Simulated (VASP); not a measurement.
# YTe (Fm-3m) in VASP: further runs

One crystal, YTe, is run at these levels: PBEsol; tasks: single point.

All numbers are computed with VASP 6.6.1; they aren't measurements. Logs are shortened: lines on timing, memory, paths and dates and some standing lists are left out, and cuts for length are marked.

### 1 The crystal as given

The structure is cubic, space group Fm-3m (No. 225). The conventional cell has a = 5.826 Å, b = 5.826 Å, c = 5.826 Å, α = 90.00°, β = 90.00°, γ = 90.00°. Y (site symmetry m-3m) is surrounded by 6 Te at 2.91 Å. Around Te (site symmetry m-3m) lie 6 Y at 2.91 Å.

### 2 Single point, PBEsol

INCAR reads:

```
SYSTEM = YTe
  ALGO = Normal
  EDIFF = 1E-7
  ENCUT = 520
  GGA = PS
  ISIF = 2
  ISMEAR = 0
  LASPH = .TRUE.
  LCHARG = .TRUE.
  LELF = .TRUE.
  LREAL = .FALSE.
  LVHAR = .TRUE.
  LWAVE = .FALSE.
  NBANDS = 16
  NELM = 60
  PREC = Accurate
  SIGMA = 0.1
```

KPOINTS reads:

```
k-points
0
G
  12 12 12
  0 0 0
```

POSCAR reads:

```
YTe
1.0
    0.0000000000      2.9131832731      2.9131832731
    2.9131832731      0.0000000000      2.9131832731
    2.9131832731      2.9131832731      0.0000000000
Y Te
1 1
Direct
    0.5000000000      0.5000000000      0.5000000000
    0.0000000000      0.0000000000      0.0000000000
```

Potentials or basis: VASP PAW PBE potentials, release 64 (Y_sv, Te).

On the command line:

```sh
cat potpaw_PBE.64/Y_sv/POTCAR potpaw_PBE.64/Te/POTCAR > POTCAR
mpirun -np 1 vasp_std > vasp.out
```

OUTCAR:

```text
SYSTEM = YTe
   EDIFF = 1E-7
   ENCUT = 520
   GGA = PS
   ISIF = 2
   ISMEAR = 0
   LASPH = .TRUE.
   LREAL = .FALSE.
   NELM = 60
   PREC = Accurate

 ion  position               nearest neighbor table
   1  0.500  0.500  0.500-   2 2.91   2 2.91   2 2.91   2 2.91   2 2.91   2 2.91
   2  0.000  0.000  0.000-   1 2.91   1 2.91   1 2.91   1 2.91   1 2.91   1 2.91

  LATTYP: Found a face centered cubic cell.
 ALAT       =     5.8263665462

  Lattice vectors:

 A1 = (   0.0000000000,   2.9131832731,   2.9131832731)
 A2 = (   2.9131832731,   0.0000000000,   2.9131832731)
 A3 = (   2.9131832731,   2.9131832731,   0.0000000000)

Analysis of symmetry for initial positions (statically):
=====================================================================
 Subroutine PRICEL returns:
 Original cell was already a primitive cell.

 Routine SETGRP: Setting up the symmetry group for a
 face centered cubic supercell.

 Subroutine GETGRP returns: Found 48 space group operations
 (whereof 48 operations were pure point group operations)
 out of a pool of 48 trial point group operations.

The static configuration has the point symmetry O_h .

Analysis of symmetry for dynamics (positions and initial velocities):
=====================================================================
 Subroutine PRICEL returns:
 Original cell was already a primitive cell.

 Routine SETGRP: Setting up the symmetry group for a
 face centered cubic supercell.

 Subroutine GETGRP returns: Found 48 space group operations
 (whereof 48 operations were pure point group operations)
 out of a pool of 48 trial point group operations.

The dynamic configuration has the point symmetry O_h .

 Subroutine INISYM returns: Found 48 space group operations
 (whereof 48 operations are pure point group operations),
 and found     1 'primitive' translations

----------------------------------------------------------------------------------------

                                     Primitive cell

  volume of cell :      49.4463

  direct lattice vectors                    reciprocal lattice vectors
     0.000000000  2.913183273  2.913183273    -0.171633554  0.171633554  0.171633554
     2.913183273  0.000000000  2.913183273     0.171633554 -0.171633554  0.171633554
     2.913183273  2.913183273  0.000000000     0.171633554  0.171633554 -0.171633554

  length of vectors
     4.119863294  4.119863294  4.119863294     0.297278037  0.297278037  0.297278037

  position of ions in fractional coordinates (direct lattice)
     0.500000000  0.500000000  0.500000000
     0.000000000  0.000000000  0.000000000

  ion indices of the primitive-cell ions
   primitive index   ion index
                 1           1
                 2           2

----------------------------------------------------------------------------------------

 KPOINTS: k-points

Automatic generation of k-mesh.
 Grid dimensions read from file:
 generate k-points for:   12   12   12

 Generating k-lattice:

  Cartesian coordinates                     Fractional coordinates (reciprocal lattice)
    -0.014302796  0.014302796  0.014302796     0.083333333  0.000000000  0.000000000
     0.014302796 -0.014302796  0.014302796     0.000000000  0.083333333  0.000000000
     0.014302796  0.014302796 -0.014302796     0.000000000  0.000000000  0.083333333

  Length of vectors
     0.024773170  0.024773170  0.024773170

  Shift w.r.t. Gamma in fractional coordinates (k-lattice)
     0.000000000  0.000000000  0.000000000

 Subroutine IBZKPT returns following result:
 ===========================================

 Found     72 irreducible k-points:

 Following reciprocal coordinates:
            Coordinates               Weight
  0.000000  0.000000  0.000000      1.000000
  0.083333  0.000000  0.000000      8.000000
  0.166667  0.000000  0.000000      8.000000
  0.250000  0.000000  0.000000      8.000000
  0.333333  0.000000  0.000000      8.000000
  0.416667  0.000000  0.000000      8.000000
[... 16 lines left out ...]
  0.500000  0.166667  0.000000     24.000000
 -0.416667  0.166667  0.000000     24.000000
 [... further k-points ...]
   k-points           NKPTS =     72   k-points in BZ     NKDIM =     72   number of bands    NBANDS=     16
   number of dos      NEDOS =    301   number of ions     NIONS =      2
   total plane-waves  NPLWV =  32768
   dimension x,y,z NGX =    32 NGY =   32 NGZ =   32
   dimension x,y,z NGXF=    64 NGYF=   64 NGZF=   64
   ions per type =               1   1
   NGX,Y,Z   is equivalent  to a cutoff of  12.91, 12.91, 12.91 a.u.
   NGXF,Y,Z  is equivalent  to a cutoff of  25.83, 25.83, 25.83 a.u.
 SYSTEM =  YTe
   PREC   = accura    normal or accurate (medium, high low for compatibility)
   ISTART =      0    job   : 0-new  1-cont  2-samecut
   ICHARG =      2    charge: 1-file 2-atom 10-const
   ISPIN  =      1    spin polarized calculation?
   LNONCOLLINEAR =      F non collinear calculations
   LSORBIT =      F    spin-orbit coupling
[... 114 lines left out ...]
      6       2.1668      2.00000
[... 8 lines left out ...]
     15      15.1393      0.00000
     16      15.1393      0.00000

 k-point     6 :       0.4167    0.0000    0.0000
  band No.  band energies     occupation
      1     -35.1529      2.00000
      2     -15.4924      2.00000
      3     -15.2450      2.00000
      4     -15.2450      2.00000
      5      -4.2051      2.00000
      6       1.4753      2.00000
[... 8 lines left out ...]
     15      14.4935      0.00000
     16      14.4935      0.00000

 k-point     7 :       0.5000    0.0000    0.0000
  band No.  band energies     occupation
      1     -35.1519      2.00000
      2     -15.5096      2.00000
      3     -15.2454      2.00000
      4     -15.2454      2.00000
      5      -4.0622      2.00000
      6       1.2196      2.00000
[... 8 lines left out ...]
     15      14.6609      0.00000
     16      14.6609      0.00000

 k-point     8 :       0.0833    0.0833    0.0000
  band No.  band energies     occupation
      1     -35.1654      2.00000
      2     -15.2548      2.00000
      3     -15.2434      2.00000
      4     -15.2434      2.00000
      5      -5.5554      2.00000
      6       5.1102      2.00000
[... 8 lines left out ...]
     15      13.6508      0.00000
     16      18.4075      0.00000

 k-point     9 :       0.1667    0.0833    0.0000
  band No.  band energies     occupation
      1     -35.1633      2.00000
      2     -15.2929      2.00000
      3     -15.2483      2.00000
      4     -15.2429      2.00000
      5      -5.3705      2.00000
      6       4.2817      2.00000
[... 8 lines left out ...]
     15      14.2569      0.00000
     16      17.0248      0.00000
[... 172 lines left out ...]
 k-point    19 :       0.1667    0.1667    0.0000
  band No.  band energies     occupation
      1     -35.1618      2.00000
      2     -15.2972      2.00000
      3     -15.2575      2.00000
      4     -15.2575      2.00000
      5      -5.2668      2.00000
      6       3.7487      2.00000
[... 8 lines left out ...]
     15      14.6660      0.00000
     16      16.5851      0.00000

 k-point    20 :       0.2500    0.1667    0.0000
  band No.  band energies     occupation
      1     -35.1589      2.00000
      2     -15.3394      2.00000
      3     -15.2650      2.00000
      4     -15.2605      2.00000
      5      -5.0442      2.00000
      6       3.1540      2.00000
[... 8 lines left out ...]
     15      15.3168      0.00000
     16      15.6020      0.00000

 k-point    21 :       0.3333    0.1667    0.0000
  band No.  band energies     occupation
      1     -35.1555      2.00000
      2     -15.3949      2.00000
      3     -15.2690      2.00000
      4     -15.2639      2.00000
      5      -4.7466      2.00000
      6       2.5889      2.00000
[... 8 lines left out ...]
     15      15.3040      0.00000
     16      15.7315      0.00000

 k-point    22 :       0.4167    0.1667    0.0000
  band No.  band energies     occupation
      1     -35.1524      2.00000
      2     -15.4436      2.00000
      3     -15.2718      2.00000
      4     -15.2684      2.00000
      5      -4.4417      2.00000
      6       2.0842      2.00000
[... 8 lines left out ...]
     15      14.5770      0.00000
     16      15.2674      0.00000

 k-point    23 :       0.5000    0.1667    0.0000
  band No.  band energies     occupation
      1     -35.1505      2.00000
      2     -15.4729      2.00000
      3     -15.2823      2.00000
      4     -15.2633      2.00000
      5      -4.2185      2.00000
      6       1.7250      2.00000
[... 8 lines left out ...]
     15      14.8251      0.00000
     16      15.3694      0.00000

 k-point    24 :      -0.4167    0.1667    0.0000
  band No.  band energies     occupation
      1     -35.1502      2.00000
      2     -15.4765      2.00000
      3     -15.2920      2.00000
      4     -15.2551      2.00000
      5      -4.1629      2.00000
      6       1.6295      2.00000
[... 8 lines left out ...]
     15      15.0894      0.00000
     16      15.5856      0.00000

 [... further k-points ...]

------------------------ aborting loop because EDIFF is reached ----------------------------------------

  FORCE on cell =-STRESS in cart. coord.  units (eV):
  Direction    XX          YY          ZZ          XY          YZ          ZX
  --------------------------------------------------------------------------------------
  -------------------------------------------------------------------------------------
  Total        3.5835873      3.5835873      3.5835873     -0.0000000      0.0000000      0.0000000
  in kB      116.1168254    116.1168254    116.1168254     -0.0000000      0.0000000      0.0000000
  external PRESSURE =     116.1168254 kB  Pullay stress =       0.0000000 kB

 VOLUME and BASIS-vectors are now :
 -----------------------------------------------------------------------------
  energy-cutoff  :      520.00
  volume of cell :       49.45
      direct lattice vectors                 reciprocal lattice vectors
     0.000000000  2.913183273  2.913183273    -0.171633554  0.171633554  0.171633554
     2.913183273  0.000000000  2.913183273     0.171633554 -0.171633554  0.171633554
     2.913183273  2.913183273  0.000000000     0.171633554  0.171633554 -0.171633554

 POSITION                                       TOTAL-FORCE (eV/Angst)
 -----------------------------------------------------------------------------------
      2.91318      2.91318      2.91318         0.000000      0.000000      0.000000
      0.00000      0.00000      0.00000         0.000000      0.000000     -0.000000
 -----------------------------------------------------------------------------------
    total drift:                               -0.000000     -0.000000      0.000000

  FREE ENERGIE OF THE ION-ELECTRON SYSTEM (eV)
  ---------------------------------------------------
  free  energy   TOTEN  =       -12.8776226207 eV

  energy  without entropy=      -12.8748449778  energy(sigma->0) =      -12.87623380
```

Wall time 25 s (1 thread of Intel Xeon 6975P-C (Granite Rapids), shared host); peak memory 0.23 GiB.

Results:

- Free energy: -12.8776 eV
- Pressure: 11.6 GPa
- Band gap on the k mesh: none (metal or under the smearing width)

Levels at points of the mesh, in eV from the Fermi level:
| k point | band 5 | band 6 | band 7 | band 8 | band 9 | band 10 | band 11 | band 12 | band 13 | band 14 |
| --- | --- | --- | --- | --- | --- | --- | --- | --- | --- | --- |
| (0.00, 0.00, 0.00) | -13.75 | -1.97 | -1.97 | -1.97 | -0.40 | -0.40 | -0.40 | 0.41 | 0.41 | 2.57 |
| (0.50, 0.00, 0.00) | -12.14 | -6.86 | -4.44 | -4.44 | 1.79 | 2.05 | 2.05 | 2.32 | 5.05 | 5.05 |
| (0.50, 0.50, 0.00) | -12.72 | -5.31 | -3.26 | -3.26 | -2.34 | 1.52 | 2.13 | 3.03 | 3.03 | 4.32 |

Caveat: the PAW data sets were made with another functional, which shifts forces and pressure a little. The run has no spin-orbit coupling, so splittings on Te are missing.

### 3 Single point, PBEsol

This run uses another cell than the first one, of 25.57 Å³/atom, 1.034 times its volume.

INCAR reads:

```
ALGO     = Normal         # electronic algorithm
EDIFF    = 1E-6           # SCF threshold, eV
ENCUT    = 520            # plane-wave cutoff, eV
GGA      = PS             # functional
ISIF     = 2              # what is computed and relaxed
ISMEAR   = 0              # smearing method
LASPH    = T              # aspherical terms in the spheres
LCHARG   = F              # write CHGCAR
LREAL    = F              # projectors in reciprocal space
LWAVE    = F              # write WAVECAR
NBANDS   = 16             # bands
NELM     = 80             # most SCF steps
PREC     = Accurate       # precision mode
SIGMA    = 0.1            # smearing width, eV
```

KPOINTS reads:

```
k-points
0
Gamma
  12 12 12
```

POSCAR reads:

```
YTe
1.0
    0.0000000000      2.9459184094      2.9459184094
    2.9459184094      0.0000000000      2.9459184094
    2.9459184094      2.9459184094      0.0000000000
Y Te
1 1
Direct
    0.5000000000      0.5000000000      0.5000000000
    0.0000000000      0.0000000000      0.0000000000
```

Potentials or basis: VASP PAW PBE potentials, release 64 (Y_sv, Te).

On the command line:

```sh
cat potpaw_PBE.64/Y_sv/POTCAR potpaw_PBE.64/Te/POTCAR > POTCAR
mpirun -np 1 vasp_std > vasp.out
```

Wall time 20 s (1 thread of Intel Xeon 6975P-C (Granite Rapids), shared host); peak memory 0.23 GiB.

The run converged. Its results:

- Free energy: -12.9803 eV
- Pressure: 8.0 GPa
- Band gap on the k mesh: none (metal or under the smearing width)

Levels at points of the mesh, in eV from the Fermi level:
```csv
k point,band 7,band 8,band 9,band 10,band 11,band 12
"(0.00, 0.00, 0.00)",-2.04,-2.04,-0.37,-0.37,-0.37,0.38
"(0.50, 0.00, 0.00)",-4.37,-4.37,1.72,1.98,1.98,2.21
"(0.50, 0.50, 0.00)",-3.29,-3.29,-2.24,1.45,1.94,2.91
```

Caveat: the PAW data sets were made with another functional, which shifts forces and pressure a little.

### 4 Single point, PBEsol

This run uses another cell than the first one, of 26.41 Å³/atom, 1.068 times its volume.

INCAR reads:

```
PREC     = Accurate       # precision mode
ENCUT    = 520            # plane-wave cutoff, eV
EDIFF    = 1E-7           # SCF threshold, eV
ISMEAR   = 0              # smearing method
SIGMA    = 0.1            # smearing width, eV
LREAL    = F              # projectors in reciprocal space
LASPH    = T              # aspherical terms in the spheres
NELM     = 100            # most SCF steps
ALGO     = Normal         # electronic algorithm
ISIF     = 2              # what is computed and relaxed
LWAVE    = F              # write WAVECAR
LCHARG   = F              # write CHGCAR
GGA      = PS             # functional
NBANDS   = 16             # bands
```

KPOINTS reads:

```
regular mesh
0
Gamma
  12 12 12
```

POSCAR reads:

```
YTe
1.0
    0.0000000000      2.9779417705      2.9779417705
    2.9779417705      0.0000000000      2.9779417705
    2.9779417705      2.9779417705      0.0000000000
Y Te
1 1
Direct
    0.5000000000      0.5000000000      0.5000000000
    0.0000000000      0.0000000000      0.0000000000
```

On the command line:

```sh
cat potpaw_PBE.64/Y_sv/POTCAR potpaw_PBE.64/Te/POTCAR > POTCAR
mpirun -np 1 vasp_std > vasp.out
```

Wall time 23 s (1 thread of Intel Xeon 6975P-C (Granite Rapids), shared host); peak memory 0.24 GiB.

The run converged. Its results:

| Property | Result |
| --- | --- |
| Free energy | -13.0477 eV |
| Pressure | 4.9 GPa |
| Band gap on the k mesh | none (metal or under the smearing width) |

Levels at points of the mesh, in eV from the Fermi level:
| k point | band 6 | band 7 | band 8 | band 9 | band 10 | band 11 | band 12 | band 13 |
| --- | --- | --- | --- | --- | --- | --- | --- | --- |
| (0.00, 0.00, 0.00) | -2.09 | -2.09 | -2.09 | -0.34 | -0.34 | -0.34 | 0.36 | 0.36 |
| (0.50, 0.00, 0.00) | -6.63 | -4.31 | -4.31 | 1.66 | 1.91 | 1.91 | 2.11 | 4.79 |
| (0.50, 0.50, 0.00) | -5.25 | -3.31 | -3.31 | -2.15 | 1.38 | 1.77 | 2.79 | 2.79 |

Caveat: the PAW data sets were made with another functional, which shifts forces and pressure a little. The run has no spin-orbit coupling, so splittings on Te are missing.

### 5 Single point, PBEsol

This run uses another cell than the first one, of 27.25 Å³/atom, 1.102 times its volume.

INCAR reads:

```
PREC = Accurate ; ENCUT = 520
EDIFF = 1E-7 ; ISMEAR = 0
SIGMA = 0.1 ; LREAL = F
LASPH = T ; NELM = 80
ALGO = Normal ; ISIF = 2
LWAVE = F ; LCHARG = F
GGA = PS ; NBANDS = 16
```

KPOINTS reads:

```
Automatic mesh
0
Gamma
  12 12 12
```

POSCAR reads:

```
YTe
1.0
    0.0000000000      3.0092908297      3.0092908297
    3.0092908297      0.0000000000      3.0092908297
    3.0092908297      3.0092908297      0.0000000000
Y Te
1 1
Direct
    0.5000000000      0.5000000000      0.5000000000
    0.0000000000      0.0000000000      0.0000000000
```

On the command line:

```sh
cat potpaw_PBE.64/Y_sv/POTCAR potpaw_PBE.64/Te/POTCAR > POTCAR
mpirun -np 1 vasp_std > vasp.out
```

Run time: 22 s. Hardware: 1 thread of Intel Xeon 6975P-C (Granite Rapids), shared host; peak memory 0.23 GiB.

The run converged. Its results:

```
Free energy            : -13.0851 eV
Pressure               : 2.3 GPa
Band gap on the k mesh : none (metal or under the smearing width)
```

Levels at points of the mesh, in eV from the Fermi level:
```
           k point  band 5  band 6  band 7  band 8  band 9  band 10  band 11  band 12  band 13  band 14
(0.00, 0.00, 0.00)  -13.41   -2.14   -2.14   -2.14   -0.32    -0.32    -0.32     0.35     0.35     1.72
(0.50, 0.00, 0.00)  -12.14   -6.51   -4.25   -4.25    1.60     1.84     1.84     2.02     4.67     4.67
(0.50, 0.50, 0.00)  -12.52   -5.21   -3.33   -3.33   -2.06     1.32     1.62     2.68     2.68     3.55
```

Caveat: the PAW data sets were made with another functional, which shifts forces and pressure a little. The run has no spin-orbit coupling, so splittings on Te are missing.

### 6 Overview

| cell | gap on the mesh (eV) | pressure (GPa) |
| --- | --- | --- |
| Fm-3m, 24.72 Å³/atom | none | 11.6 |
| Fm-3m, 25.57 Å³/atom | none | 8.0 |
| Fm-3m, 26.41 Å³/atom | none | 4.9 |
| Fm-3m, 27.25 Å³/atom | none | 2.3 |

Alike in all rows: task single point; level PBEsol; potentials or basis VASP PAW PBE potentials, release 64 (Y_sv, Te); no spin polarisation; k mesh 12 × 12 × 12; cutoff (eV) 520; smearing gaussian 0.1 eV.

Every run on the cell as given and a fine mesh finds a metal.

Caveats: the PAW data sets were made with another functional, which shifts forces and pressure a little.

Total energies depend on the potentials used, so only differences within one code and one set of settings carry meaning.
